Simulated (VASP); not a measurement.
# TiPd (P4/mmm) in VASP: further runs

Runs on TiPd. Level: r2SCAN+D3(BJ). Tasks: single point.

Everything below comes from runs of VASP 6.6.1. Logs are shortened: lines on timing, memory, paths and dates and some standing lists are left out, and cuts for length are marked.

### 1 The cell of the first run

It takes space group P4/mmm (No. 123, tetragonal). The conventional cell has a = 2.718 Å, b = 2.718 Å, c = 3.732 Å, α = 90.00°, β = 90.00°, γ = 90.00°. Ti (site symmetry 4/mmm) has 8 Pd at 2.68 Å and 4 Ti at 2.72 Å within 3.5 Å. Within 3.5 Å of Pd (site symmetry 4/mmm) lie 8 Ti at 2.68 Å and 4 Pd at 2.72 Å.

### 2 Single point, r2SCAN+D3(BJ)

The input, POSCAR:

```
TiPd
1.0
    2.7175716989      0.0000000000      0.0000000000
    0.0000000000      2.7175716989      0.0000000000
    0.0000000000      0.0000000000      3.7323543371
Ti Pd
1 1
Direct
    0.0000000000      0.0000000000      0.0000000000
    0.5000000000      0.5000000000      0.5000000000
```

The input, INCAR.step1:

```
PREC = Accurate
ENCUT = 520
ISMEAR = 1
SIGMA = 0.01
LREAL = False
LASPH = True
NELM = 60
NBANDS = 18
GGA = PE
ALGO = Normal
EDIFF = 1E-4
LWAVE = True
LCHARG = False
```

The input, INCAR.step2:

```
PREC = Accurate
ENCUT = 520
EDIFF = 1E-6
ISMEAR = 1
SIGMA = 0.01
LREAL = False
LASPH = True
NELM = 60
ALGO = Normal
ISIF = 2
LWAVE = False
LCHARG = False
METAGGA = R2SCAN
LMIXTAU = True
IVDW = 12
VDW_S6 = 1.0
VDW_S8 = 0.78981345
VDW_A1 = 0.49484001
VDW_A2 = 5.73083694
NBANDS = 18
ISTART = 1
```

The input, KPOINTS:

```
regular mesh
0
Gamma
  8 8 6
```

Potentials or basis: VASP PAW PBE potentials, release 64 (Ti_sv, Pd).

On the command line:

```console
> cat potpaw_PBE.64/Ti_sv/POTCAR potpaw_PBE.64/Pd/POTCAR > POTCAR
> cp INCAR.step1 INCAR
> mpirun -np 1 vasp_std > vasp.out
> cp INCAR.step2 INCAR
> mpirun -np 1 vasp_std > vasp.out
```

OUTCAR:

```text
PREC = Accurate
   ENCUT = 520
   EDIFF = 1E-6
   ISMEAR = 1
   LREAL = False
   LASPH = True
   NELM = 60
   ISIF = 2
   METAGGA = R2SCAN
   IVDW = 12
   ISTART = 1
 IVDW          = 12

 ion  position               nearest neighbor table
   1  0.000  0.000  0.000-   2 2.68   2 2.68   2 2.68   2 2.68   2 2.68   2 2.68   2 2.68   2 2.68

   2  0.500  0.500  0.500-   1 2.68   1 2.68   1 2.68   1 2.68   1 2.68   1 2.68   1 2.68   1 2.68

  LATTYP: Found a simple tetragonal cell.
 ALAT       =     2.7175716989
 C/A-ratio  =     1.3734152216

  Lattice vectors:

 A1 = (   2.7175716989,   0.0000000000,   0.0000000000)
 A2 = (   0.0000000000,   2.7175716989,   0.0000000000)
 A3 = (   0.0000000000,   0.0000000000,   3.7323543371)

Analysis of symmetry for initial positions (statically):
=====================================================================
 Subroutine PRICEL returns:
 Original cell was already a primitive cell.

 Routine SETGRP: Setting up the symmetry group for a
 simple tetragonal supercell.

 Subroutine GETGRP returns: Found 16 space group operations
 (whereof 16 operations were pure point group operations)
 out of a pool of 16 trial point group operations.

The static configuration has the point symmetry D_4h.

Analysis of symmetry for dynamics (positions and initial velocities):
=====================================================================
 Subroutine PRICEL returns:
 Original cell was already a primitive cell.

 Routine SETGRP: Setting up the symmetry group for a
 simple tetragonal supercell.

 Subroutine GETGRP returns: Found 16 space group operations
 (whereof 16 operations were pure point group operations)
 out of a pool of 16 trial point group operations.

The dynamic configuration has the point symmetry D_4h.

 Subroutine INISYM returns: Found 16 space group operations
 (whereof 16 operations are pure point group operations),
 and found     1 'primitive' translations

----------------------------------------------------------------------------------------

                                     Primitive cell

  volume of cell :      27.5642

  direct lattice vectors                    reciprocal lattice vectors
     2.717571699  0.000000000  0.000000000     0.367975572  0.000000000  0.000000000
     0.000000000  2.717571699  0.000000000     0.000000000  0.367975572  0.000000000
     0.000000000  0.000000000  3.732354337     0.000000000  0.000000000  0.267927402

  length of vectors
     2.717571699  2.717571699  3.732354337     0.367975572  0.367975572  0.267927402

  position of ions in fractional coordinates (direct lattice)
     0.000000000  0.000000000  0.000000000
     0.500000000  0.500000000  0.500000000

  ion indices of the primitive-cell ions
   primitive index   ion index
                 1           1
                 2           2

----------------------------------------------------------------------------------------

 KPOINTS: regular mesh

Automatic generation of k-mesh.
 Grid dimensions read from file:
 generate k-points for:    8    8    6

 Generating k-lattice:

  Cartesian coordinates                     Fractional coordinates (reciprocal lattice)
     0.045996946  0.000000000  0.000000000     0.125000000  0.000000000  0.000000000
     0.000000000  0.045996946  0.000000000     0.000000000  0.125000000  0.000000000
     0.000000000  0.000000000  0.044654567     0.000000000  0.000000000  0.166666667

  Length of vectors
     0.045996946  0.045996946  0.044654567

  Shift w.r.t. Gamma in fractional coordinates (k-lattice)
     0.000000000  0.000000000  0.000000000

 Subroutine IBZKPT returns following result:
 ===========================================

 Found     60 irreducible k-points:

 Following reciprocal coordinates:
            Coordinates               Weight
  0.000000  0.000000  0.000000      1.000000
  0.125000  0.000000  0.000000      4.000000
  0.250000  0.000000  0.000000      4.000000
  0.375000  0.000000  0.000000      4.000000
  0.500000  0.000000  0.000000      2.000000
  0.125000  0.125000  0.000000      4.000000
[... 16 lines left out ...]
  0.375000  0.125000  0.166667     16.000000
  0.500000  0.125000  0.166667      8.000000
 [... further k-points ...]
   k-points           NKPTS =     60   k-points in BZ     NKDIM =     60   number of bands    NBANDS=     18
   number of dos      NEDOS =    301   number of ions     NIONS =      2
   total plane-waves  NPLWV =  11200
   dimension x,y,z NGX =    20 NGY =   20 NGZ =   28
   dimension x,y,z NGXF=    40 NGYF=   40 NGZF=   56
   ions per type =               1   1
   NGX,Y,Z   is equivalent  to a cutoff of  12.23, 12.23, 12.47 a.u.
   NGXF,Y,Z  is equivalent  to a cutoff of  24.47, 24.47, 24.94 a.u.
 SYSTEM =  unknown system
   PREC   = accura    normal or accurate (medium, high low for compatibility)
   ISTART =      1    job   : 0-new  1-cont  2-samecut
   ICHARG =      0    charge: 1-file 2-atom 10-const
   ISPIN  =      1    spin polarized calculation?
   LNONCOLLINEAR =      F non collinear calculations
   LSORBIT =      F    spin-orbit coupling
   LASPH  =      T    aspherical Exc in radial PAW
   ENCUT  =  520.0 eV  38.22 Ry    6.18 a.u.   5.05  5.05  6.94*2*pi/ulx,y,z
   NELM   =     60;   NELMIN=  2; NELMDL=  0     # of ELM steps
   EDIFF  = 0.1E-05   stopping-criterion for ELM
   LREAL  =      F    real-space projection
   EDIFFG = 0.1E-04   stopping-criterion for IOM
   NSW    =      0    number of steps for IOM
   IBRION =     -1    ionic relax: 0-MD 1-quasi-New 2-CG
   NFREE  =      0    steps in history (QN), initial steepest desc. (CG)
   ISIF   =      2    stress and relaxation
   ISYM   =      2    0-nonsym 1-usesym 2-fastsym
   POTIM  = 0.5000    time-step for ionic-motion
   TEBEG  =    0.0;   TEEND  =   0.0 temperature during run
   PSTRESS=    0.0 pullay stress
   NELECT =      22.0000    total number of electrons
   NUPDOWN=      -1.0000    fix difference up-down
   EMIN   =  10.00;   EMAX   =-10.00  energy-range for DOS
   EFERMI =   0.00;   METHOD = LEGACY
   ISMEAR =     1;   SIGMA  =   0.01  broadening in eV -4-tet -1-fermi 0-gaus
   EFERMI_NEDOS =   21; number of points for ismear=-14 and -15
   IALGO  =     38    algorithm
   IMIX   =      4    mixing-type and parameters
     AMIX     =   0.40;   BMIX     =  1.00
     AMIX_MAG =   1.60;   BMIX_MAG =  1.00
  volume/ion in A,a.u.               =      13.78        93.01
  Fermi-wavevector in a.u.,A,eV,Ry     =   1.518567  2.869676 31.375677  2.306047
  Thomas-Fermi vector in A             =   2.627671
   LORBIT       =      0    0 simple, 1 ext, 2 COOP (PROOUT), +10 PAW based schemes
   METAGGA = R2SCAN    functional components
   LHFCALC =     F    Hartree Fock is set to
   AEXX    =    0.0000 exact exchange contribution
   IVDW    =    12    specifies the selected vdW correction
   LEPSILON=     F    determine dielectric tensor
   LRPA    =     F    only Hartree local field effects (RPA)
 non-spin polarized calculation
 Methfessel and Paxton  Order N= 1 SIGMA  =   0.01
  energy-cutoff  :      520.00
  volume of cell :       27.56
 maximum number of plane-waves:       760
   NGX = 11   NGY = 11   NGZ = 13

 number of electron      22.0000001 magnetization

 Free energy of the ion-electron system (eV)
  ---------------------------------------------------
  ext. energy  EPLUGINS =         0.00000000
  ---------------------------------------------------
  free energy    TOTEN  =       -36.74567440 eV

  energy without entropy =      -36.74562767  energy(sigma->0) =      -36.74565882

 E-fermi :  11.6873     XC(G=0): -14.2663

 val. band max:       11.6871680565   @ k =   0.2500   0.1250   0.0000
 cond. band min:      11.7024489463   @ k =   0.5000   0.1250   0.0000
 fundamental gap:      0.0152808898
 Fermi energy:        11.6873418617

 k-point     1 :       0.0000    0.0000    0.0000
  band No.  band energies     occupation
      1     -47.6244      2.00000
      2     -22.9060      2.00000
      3     -22.4652      2.00000
      4     -22.4652      2.00000
      5       3.3984      2.00000
      6       5.1764      2.00000
[... 10 lines left out ...]
     17      24.5009      0.00000
     18      25.0575      0.00000

 k-point     2 :       0.1250    0.0000    0.0000
  band No.  band energies     occupation
      1     -47.6105      2.00000
      2     -22.8963      2.00000
      3     -22.5721      2.00000
      4     -22.4565      2.00000
      5       3.8127      2.00000
      6       5.3797      2.00000
[... 10 lines left out ...]
     17      23.3073      0.00000
     18      24.4281      0.00000

 k-point     3 :       0.2500    0.0000    0.0000
  band No.  band energies     occupation
      1     -47.5769      2.00000
      2     -22.8731      2.00000
      3     -22.8253      2.00000
      4     -22.4354      2.00000
      5       4.8573      2.00000
      6       5.8148      2.00000
[... 10 lines left out ...]
     17      20.3030      0.00000
     18      24.3035      0.00000

 k-point     4 :       0.3750    0.0000    0.0000
  band No.  band energies     occupation
      1     -47.5429      2.00000
      2     -23.0717      2.00000
      3     -22.8497      2.00000
      4     -22.4143      2.00000
      5       5.8042      2.00000
      6       6.4657      2.00000
[... 375 lines left out ...]
      4     -22.5375      2.00000
      5       5.4002      2.00000
      6       6.1830      2.00000
[... 10 lines left out ...]
     17      21.5294      0.00000
     18      26.0398      0.00000

 k-point    23 :       0.3750    0.1250    0.1667
  band No.  band energies     occupation
      1     -47.5297      2.00000
      2     -23.0529      2.00000
      3     -22.8425      2.00000
      4     -22.5134      2.00000
      5       5.9946      2.00000
      6       6.4122      2.00000
[... 10 lines left out ...]
     17      21.0641      0.00000
     18      25.6417      0.00000

 k-point    24 :       0.5000    0.1250    0.1667
  band No.  band energies     occupation
      1     -47.5159      2.00000
      2     -23.1514      2.00000
      3     -22.8312      2.00000
      4     -22.5034      2.00000
      5       6.0840      2.00000
      6       6.4146      2.00000
[... 10 lines left out ...]
     17      22.4869      0.00000
     18      23.7619      0.00000

 [... further k-points ...]

------------------------ aborting loop because EDIFF is reached ----------------------------------------

 Edisp (eV)   -0.69507

 E8    (eV) :    -0.2537

  FORCE on cell =-STRESS in cart. coord.  units (eV):
  Direction    XX          YY          ZZ          XY          YZ          ZX
  --------------------------------------------------------------------------------------
  -------------------------------------------------------------------------------------
  Total       3.34115     3.34115     3.30305     0.00000    -0.00000    -0.00000
  in kB     194.20568   194.20568   191.99110     0.00000    -0.00000    -0.00000
  external pressure =      193.47 kB  Pullay stress =        0.00 kB

 VOLUME and BASIS-vectors are now :
 -----------------------------------------------------------------------------
  energy-cutoff  :      520.00
  volume of cell :       27.56
      direct lattice vectors                 reciprocal lattice vectors
     2.717571699  0.000000000  0.000000000     0.367975572  0.000000000  0.000000000
     0.000000000  2.717571699  0.000000000     0.000000000  0.367975572  0.000000000
     0.000000000  0.000000000  3.732354337     0.000000000  0.000000000  0.267927402

 POSITION                                       TOTAL-FORCE (eV/Angst)
 -----------------------------------------------------------------------------------
      0.00000      0.00000      0.00000         0.000000      0.000000      0.000000
      1.35879      1.35879      1.86618         0.000000      0.000000      0.000000
 -----------------------------------------------------------------------------------
    total drift:                               -0.000000      0.000000      0.000000

  FREE ENERGIE OF THE ION-ELECTRON SYSTEM (eV)
  ---------------------------------------------------
  free  energy   TOTEN  =       -37.4407406737 eV

  energy  without entropy=      -37.4406939470  energy(sigma->0) =      -37.44072510
```

Run time: 70 s. Hardware: 1 thread of Intel Xeon 6975P-C, shared host; peak memory 0.17 GiB.

Results:

```
Free energy                : -37.4407 eV
Pressure                   : 19.3 GPa
Band gap on the k mesh     : zero (band 11 reaches 14.37 eV, above the bottom of band 12 at 10.23 eV)
Dispersion energy per atom : -0.348 eV
```

Stress tensor (GPa, compression positive):
```
19.42  0.00  0.00
 0.00 19.42  0.00
 0.00  0.00 19.20
```

Levels at points of the mesh, in eV from the Fermi level:
```
           k point  band 7  band 8  band 9  band 10  band 11  band 12  band 13  band 14  band 15  band 16
(0.00, 0.00, 0.00)   -6.30   -3.55   -3.55    -2.26    -0.67     0.78     3.19     3.19     3.49     3.61
(0.50, 0.00, 0.00)   -4.81   -3.54   -3.08    -2.93    -1.12    -0.68     1.50     1.63     2.50     5.48
(0.50, 0.50, 0.00)   -5.92   -5.84   -1.02     0.55     2.69     2.69     2.81     2.81     3.10     4.43
(0.00, 0.00, 0.50)   -4.75   -3.22   -3.22    -3.12    -2.19    -1.46     1.28     1.94     1.94     3.45
(0.50, 0.00, 0.50)   -3.89   -3.88   -3.49    -0.08     0.10     0.13     0.46     2.64     3.18     3.39
(0.50, 0.50, 0.50)   -5.10   -2.95   -2.77    -1.40    -1.40    -1.01     2.47     4.44     9.54     9.54
```

Caveat: three body term missing; the PAW data sets were made with another functional, which shifts forces and pressure a little; pairwise dispersion overbinds metals, which lowers pressure and volume.

(Continued in part 2 of 3.)
